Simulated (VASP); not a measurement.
# HfOs (R-3m) in VASP: single point with r2SCAN

Aim: the single point of HfOs with r2SCAN.

Everything below comes from runs of VASP 6.6.1. Logs are shortened: lines on timing, memory, paths and dates and some standing lists are left out, and cuts for length are marked.

## (1) The cell of the first run

It takes space group R-3m (No. 166, trigonal). Conventional cell: a = 3.838 Å, b = 3.838 Å, c = 7.991 Å, α = 90.00°, β = 90.00°, γ = 120.00°. Within 3.5 Å of Hf (site symmetry -3m) lie 6 Os at 2.59 Å and 6 Hf at 3.46 Å. Within 3.5 Å of Os (site symmetry -3m) lie 6 Hf at 2.59 Å and 6 Os at 3.46 Å.

## (2) Single point, r2SCAN

Input file POSCAR:

```
HfOs
1.0
    3.3471494979      0.6332444996      0.6332444996
    0.6332444996      3.3471494979      0.6332444996
    0.6332444996      0.6332444996      3.3471494979
Hf Os
1 1
Direct
    0.0000000000      0.0000000000      0.0000000000
    0.5000000000      0.5000000000      0.5000000000
```

Input file INCAR.step1:

```
PREC = Accurate
ENCUT = 520
ISMEAR = 0
SIGMA = 0.15
LREAL = False
LASPH = True
NELM = 80
NBANDS = 16
GGA = PE
ALGO = Normal
EDIFF = 1E-4
LWAVE = True
LCHARG = False
```

Input file INCAR.step2:

```
PREC = Accurate
ENCUT = 520
EDIFF = 1E-6
ISMEAR = 0
SIGMA = 0.15
LREAL = False
LASPH = True
NELM = 80
ALGO = Normal
ISIF = 2
LWAVE = False
LCHARG = True
METAGGA = R2SCAN
LMIXTAU = True
LELF = True
LVHAR = True
NBANDS = 16
ISTART = 1
```

Input file KPOINTS:

```
Automatic mesh
0
Gamma
  16 16 16
```

Potentials or basis: VASP PAW PBE potentials, release 64 (Hf_pv, Os).

On the command line:

```console
> cat potpaw_PBE.64/Hf_pv/POTCAR potpaw_PBE.64/Os/POTCAR > POTCAR
> cp INCAR.step1 INCAR
> mpirun -np 1 vasp_std > vasp.out
> cp INCAR.step2 INCAR
> mpirun -np 1 vasp_std > vasp.out
```

OUTCAR:

```text
PREC = Accurate
   ENCUT = 520
   EDIFF = 1E-6
   ISMEAR = 0
   LREAL = False
   LASPH = True
   NELM = 80
   ISIF = 2
   METAGGA = R2SCAN
   ISTART = 1

 ion  position               nearest neighbor table
   1  0.000  0.000  0.000-   2 2.59   2 2.59   2 2.59   2 2.59   2 2.59   2 2.59
   2  0.500  0.500  0.500-   1 2.59   1 2.59   1 2.59   1 2.59   1 2.59   1 2.59

  LATTYP: Found a trigonal (rhomboedric) cell.
 ALAT       =     3.4648819538
 COS(alpha) =     0.3865030675

  Lattice vectors:

 A1 = (   3.3471494979,   0.6332444996,   0.6332444996)
 A2 = (   0.6332444996,   3.3471494979,   0.6332444996)
 A3 = (   0.6332444996,   0.6332444996,   3.3471494979)

Analysis of symmetry for initial positions (statically):
=====================================================================
 Subroutine PRICEL returns:
 Original cell was already a primitive cell.

 Routine SETGRP: Setting up the symmetry group for a
 trigonal (rhombohedral) supercell.

 Subroutine GETGRP returns: Found 12 space group operations
 (whereof 12 operations were pure point group operations)
 out of a pool of 12 trial point group operations.

The static configuration has the point symmetry D_3d.

Analysis of symmetry for dynamics (positions and initial velocities):
=====================================================================
 Subroutine PRICEL returns:
 Original cell was already a primitive cell.

 Routine SETGRP: Setting up the symmetry group for a
 trigonal (rhombohedral) supercell.

 Subroutine GETGRP returns: Found 12 space group operations
 (whereof 12 operations were pure point group operations)
 out of a pool of 12 trial point group operations.

The dynamic configuration has the point symmetry D_3d.

 Subroutine INISYM returns: Found 12 space group operations
 (whereof 12 operations are pure point group operations),
 and found     1 'primitive' translations

----------------------------------------------------------------------------------------

                                     Primitive cell

  volume of cell :      33.9807

  direct lattice vectors                    reciprocal lattice vectors
     3.347149498  0.633244500  0.633244500     0.317898047 -0.050574689 -0.050574689
     0.633244500  3.347149498  0.633244500    -0.050574689  0.317898047 -0.050574689
     0.633244500  0.633244500  3.347149498    -0.050574689 -0.050574689  0.317898047

  length of vectors
     3.464881954  3.464881954  3.464881954     0.325844697  0.325844697  0.325844697

  position of ions in fractional coordinates (direct lattice)
     0.000000000  0.000000000  0.000000000
     0.500000000  0.500000000  0.500000000

  ion indices of the primitive-cell ions
   primitive index   ion index
                 1           1
                 2           2

----------------------------------------------------------------------------------------

 KPOINTS: Automatic mesh

Automatic generation of k-mesh.
 Grid dimensions read from file:
 generate k-points for:   16   16   16

 Generating k-lattice:

  Cartesian coordinates                     Fractional coordinates (reciprocal lattice)
     0.019868628 -0.003160918 -0.003160918     0.062500000 -0.000000000 -0.000000000
    -0.003160918  0.019868628 -0.003160918    -0.000000000  0.062500000 -0.000000000
    -0.003160918 -0.003160918  0.019868628     0.000000000  0.000000000  0.062500000

  Length of vectors
     0.020365294  0.020365294  0.020365294

  Shift w.r.t. Gamma in fractional coordinates (k-lattice)
     0.000000000  0.000000000  0.000000000

 Subroutine IBZKPT returns following result:
 ===========================================

 Found    417 irreducible k-points:

 Following reciprocal coordinates:
            Coordinates               Weight
  0.000000  0.000000  0.000000      1.000000
  0.062500  0.000000  0.000000      6.000000
  0.125000  0.000000  0.000000      6.000000
  0.187500 -0.000000 -0.000000      6.000000
  0.250000  0.000000  0.000000      6.000000
  0.312500  0.000000  0.000000      6.000000
[... 16 lines left out ...]
 -0.125000  0.062500  0.000000     12.000000
 -0.062500  0.062500  0.000000      6.000000
 [... further k-points ...]
   k-points           NKPTS =    417   k-points in BZ     NKDIM =    417   number of bands    NBANDS=     16
   number of dos      NEDOS =    301   number of ions     NIONS =      2
   total plane-waves  NPLWV =  21952
   dimension x,y,z NGX =    28 NGY =   28 NGZ =   28
   dimension x,y,z NGXF=    56 NGYF=   56 NGZF=   56
   ions per type =               1   1
   NGX,Y,Z   is equivalent  to a cutoff of  13.43, 13.43, 13.43 a.u.
   NGXF,Y,Z  is equivalent  to a cutoff of  26.87, 26.87, 26.87 a.u.
 SYSTEM =  unknown system
   PREC   = accura    normal or accurate (medium, high low for compatibility)
   ISTART =      1    job   : 0-new  1-cont  2-samecut
   ICHARG =      0    charge: 1-file 2-atom 10-const
   ISPIN  =      1    spin polarized calculation?
   LNONCOLLINEAR =      F non collinear calculations
   LSORBIT =      F    spin-orbit coupling
   LASPH  =      T    aspherical Exc in radial PAW
   ENCUT  =  520.0 eV  38.22 Ry    6.18 a.u.   6.44  6.44  6.44*2*pi/ulx,y,z
   NELM   =     80;   NELMIN=  2; NELMDL=  0     # of ELM steps
   EDIFF  = 0.1E-05   stopping-criterion for ELM
   LREAL  =      F    real-space projection
   EDIFFG = 0.1E-04   stopping-criterion for IOM
   NSW    =      0    number of steps for IOM
   IBRION =     -1    ionic relax: 0-MD 1-quasi-New 2-CG
   NFREE  =      0    steps in history (QN), initial steepest desc. (CG)
   ISIF   =      2    stress and relaxation
   ISYM   =      2    0-nonsym 1-usesym 2-fastsym
   POTIM  = 0.5000    time-step for ionic-motion
   TEBEG  =    0.0;   TEEND  =   0.0 temperature during run
   PSTRESS=    0.0 pullay stress
   NELECT =      18.0000    total number of electrons
   NUPDOWN=      -1.0000    fix difference up-down
   EMIN   =  10.00;   EMAX   =-10.00  energy-range for DOS
   EFERMI =   0.00;   METHOD = LEGACY
   ISMEAR =     0;   SIGMA  =   0.15  broadening in eV -4-tet -1-fermi 0-gaus
   EFERMI_NEDOS =   21; number of points for ismear=-14 and -15
   IALGO  =     38    algorithm
   IMIX   =      4    mixing-type and parameters
     AMIX     =   0.40;   BMIX     =  1.00
     AMIX_MAG =   1.60;   BMIX_MAG =  1.00
  volume/ion in A,a.u.               =      16.99       114.66
  Fermi-wavevector in a.u.,A,eV,Ry     =   1.324610  2.503150 23.872671  1.754592
  Thomas-Fermi vector in A             =   2.454132
   LORBIT       =      0    0 simple, 1 ext, 2 COOP (PROOUT), +10 PAW based schemes
   METAGGA = R2SCAN    functional components
   LHFCALC =     F    Hartree Fock is set to
   AEXX    =    0.0000 exact exchange contribution
   IVDW    =     0    specifies the selected vdW correction
   LEPSILON=     F    determine dielectric tensor
   LRPA    =     F    only Hartree local field effects (RPA)
 non-spin polarized calculation
 Gauss-broadening in eV      SIGMA  =   0.15
  energy-cutoff  :      520.00
  volume of cell :       33.98
 maximum number of plane-waves:       932
 NGX is ok and might be reduce to    28
   NGX = 13   NGY = 13   NGZ = 13

 number of electron      18.0000001 magnetization

 Free energy of the ion-electron system (eV)
  ---------------------------------------------------
  ext. energy  EPLUGINS =         0.00000000
  ---------------------------------------------------
  free energy    TOTEN  =       -97.53571583 eV

  energy without entropy =      -97.51817506  energy(sigma->0) =      -97.52694545

 E-fermi :   6.5931     XC(G=0): -13.6663

 val. band max:        6.5930886077   @ k =  -0.3125   0.4375   0.1250
 cond. band min:       6.5954428980   @ k =  -0.4375   0.5000   0.1250
 fundamental gap:      0.0023542903
 Fermi energy:         6.5931361450

 k-point     1 :       0.0000    0.0000    0.0000
  band No.  band energies     occupation
      1     -24.6389      2.00000
      2     -24.6389      2.00000
      3     -24.6277      2.00000
      4      -2.2116      2.00000
      5       1.9915      2.00000
      6       1.9915      2.00000
[... 8 lines left out ...]
     15      16.0593      0.00000
     16      18.4170      0.00000

 k-point     2 :       0.0625    0.0000    0.0000
  band No.  band energies     occupation
      1     -24.6490      2.00000
      2     -24.6420      2.00000
      3     -24.6320      2.00000
      4      -2.1056      2.00000
      5       2.0218      2.00000
      6       2.0497      2.00000
[... 8 lines left out ...]
     15      15.8128      0.00000
     16      18.2160      0.00000

 k-point     3 :       0.1250    0.0000    0.0000
  band No.  band energies     occupation
      1     -24.6813      2.00000
      2     -24.6506      2.00000
      3     -24.6405      2.00000
      4      -1.7925      2.00000
      5       2.1056      2.00000
      6       2.2220      2.00000
[... 8 lines left out ...]
     15      15.6996      0.00000
     16      17.5199      0.00000

 k-point     4 :       0.1875   -0.0000   -0.0000
  band No.  band energies     occupation
      1     -24.7303      2.00000
      2     -24.6636      2.00000
      3     -24.6520      2.00000
      4      -1.2873      2.00000
      5       2.2254      2.00000
      6       2.4998      2.00000
[... 8 lines left out ...]
     15      15.8909      0.00000
     16      16.8123      0.00000

 k-point     5 :       0.2500    0.0000    0.0000
  band No.  band energies     occupation
      1     -24.7878      2.00000
      2     -24.6788      2.00000
      3     -24.6653      2.00000
      4      -0.6173      2.00000
      5       2.3627      2.00000
      6       2.8650      2.00000
[... 8 lines left out ...]
     15      14.8690      0.00000
     16      17.5222      0.00000

 k-point     6 :       0.3125    0.0000    0.0000
  band No.  band energies     occupation
      1     -24.8446      2.00000
      2     -24.6940      2.00000
      3     -24.6784      2.00000
      4       0.1724      2.00000
      5       2.5018      2.00000
      6       3.2837      2.00000
[... 8 lines left out ...]
     15      13.7805      0.00000
     16      18.6052      0.00000

 k-point     7 :       0.3750   -0.0000   -0.0000
  band No.  band energies     occupation
      1     -24.8921      2.00000
      2     -24.7068      2.00000
      3     -24.6895      2.00000
      4       1.0023      2.00000
      5       2.6243      2.00000
      6       3.6976      2.00000
[... 8 lines left out ...]
     15      12.9937      0.00000
     16      18.9839      0.00000

 k-point     8 :       0.4375    0.0000    0.0000
  band No.  band energies     occupation
      1     -24.9237      2.00000
      2     -24.7153      2.00000
      3     -24.6968      2.00000
      4       1.7182      2.00000
      5       2.7010      2.00000
      6       4.0185      2.00000
[... 8 lines left out ...]
     15      12.5327      0.00000
     16      18.9839      0.00000

 k-point     9 :       0.5000    0.0000    0.0000
  band No.  band energies     occupation
      1     -24.9347      2.00000
      2     -24.7183      2.00000
      3     -24.6994      2.00000
      4       2.0334      2.00000
      5       2.7165      2.00000
      6       4.1429      2.00000
[... 8 lines left out ...]
     15      12.3784      0.00000
     16      18.9839      0.00000
[... 172 lines left out ...]
 k-point    19 :      -0.3750    0.0625    0.0000
  band No.  band energies     occupation
      1     -24.8948      2.00000
      2     -24.7095      2.00000
      3     -24.6991      2.00000
      4       1.2452      2.00000
      5       2.6665      2.00000
      6       3.8235      2.00000
[... 8 lines left out ...]
     15      13.0934      0.00000
     16      18.9839      0.00000

 k-point    20 :      -0.3125    0.0625    0.0000
  band No.  band energies     occupation
      1     -24.8514      2.00000
      2     -24.6975      2.00000
      3     -24.6908      2.00000
      4       0.4491      2.00000
      5       2.5179      2.00000
      6       3.4748      2.00000
[... 8 lines left out ...]
     15      13.9281      0.00000
     16      18.9839      0.00000

 k-point    21 :      -0.2500    0.0625    0.0000
  band No.  band energies     occupation
      1     -24.7985      2.00000
      2     -24.6829      2.00000
      3     -24.6789      2.00000
      4      -0.3428      2.00000
      5       2.3457      2.00000
      6       3.0880      2.00000
[... 8 lines left out ...]
     15      15.0375      0.00000
     16      17.8698      0.00000

 k-point    22 :      -0.1875    0.0625    0.0000
  band No.  band energies     occupation
      1     -24.7439      2.00000
      2     -24.6675      2.00000
      3     -24.6653      2.00000
      4      -1.0368      2.00000
      5       2.1876      2.00000
      6       2.7209      2.00000
[... 8 lines left out ...]
     15      16.0264      0.00000
     16      17.2200      0.00000

 k-point    23 :      -0.1250    0.0625    0.0000
  band No.  band energies     occupation
      1     -24.6964      2.00000
      2     -24.6540      2.00000
      3     -24.6516      2.00000
      4      -1.5804      2.00000
      5       2.0702      2.00000
      6       2.4093      2.00000
[... 8 lines left out ...]
     15      15.7718      0.00000
     16      17.9640      0.00000

 k-point    24 :      -0.0625    0.0625    0.0000
  band No.  band energies     occupation
      1     -24.6638      2.00000
      2     -24.6452      2.00000
      3     -24.6389      2.00000
      4      -1.9426      2.00000
      5       2.0125      2.00000
      6       2.1793      2.00000
[... 8 lines left out ...]
     15      15.3898      0.00000
     16      18.6599      0.00000

 [... further k-points ...]
[... 5 lines left out ...]
  --------------------------------------------------------------------------------------
  -------------------------------------------------------------------------------------
  Total        5.1947998      5.1947998      5.1947998     -1.8090432     -1.8090432     -1.8090432
  in kB      244.9325799    244.9325799    244.9325799    -85.2956101    -85.2956101    -85.2956101
  external PRESSURE =     244.9325799 kB  Pullay stress =       0.0000000 kB

 VOLUME and BASIS-vectors are now :
 -----------------------------------------------------------------------------
  energy-cutoff  :      520.00
  volume of cell :       33.98
      direct lattice vectors                 reciprocal lattice vectors
     3.347149498  0.633244500  0.633244500     0.317898047 -0.050574689 -0.050574689
     0.633244500  3.347149498  0.633244500    -0.050574689  0.317898047 -0.050574689
     0.633244500  0.633244500  3.347149498    -0.050574689 -0.050574689  0.317898047

 POSITION                                       TOTAL-FORCE (eV/Angst)
 -----------------------------------------------------------------------------------
      0.00000      0.00000      0.00000        -0.000000      0.000000     -0.000000
      2.30682      2.30682      2.30682         0.000000     -0.000000      0.000000
 -----------------------------------------------------------------------------------
    total drift:                                0.000000      0.000000      0.000000

  FREE ENERGIE OF THE ION-ELECTRON SYSTEM (eV)
  ---------------------------------------------------
  free  energy   TOTEN  =       -97.5357158347 eV

  energy  without entropy=      -97.5181750633  energy(sigma->0) =      -97.52694545
```

It took 24 min on 1 thread of Oxide Virtual Turin-like, shared host; peak memory 0.34 GiB.

Results:

| Property | Result |
| --- | --- |
| Free energy | -97.5357 eV |
| Pressure | 24.5 GPa |
| Band gap on the k mesh | zero (bands 9 and 10 overlap by 0.36 eV) |

Stress tensor (GPa, compression positive):
```
24.49 -8.53 -8.53
-8.53 24.49 -8.53
-8.53 -8.53 24.49
```

Caveat: the cell stands under pressure; the PAW data sets were made with another functional, which shifts forces and pressure a little; spin-orbit coupling is left out, which moves the levels of the heavy elements.
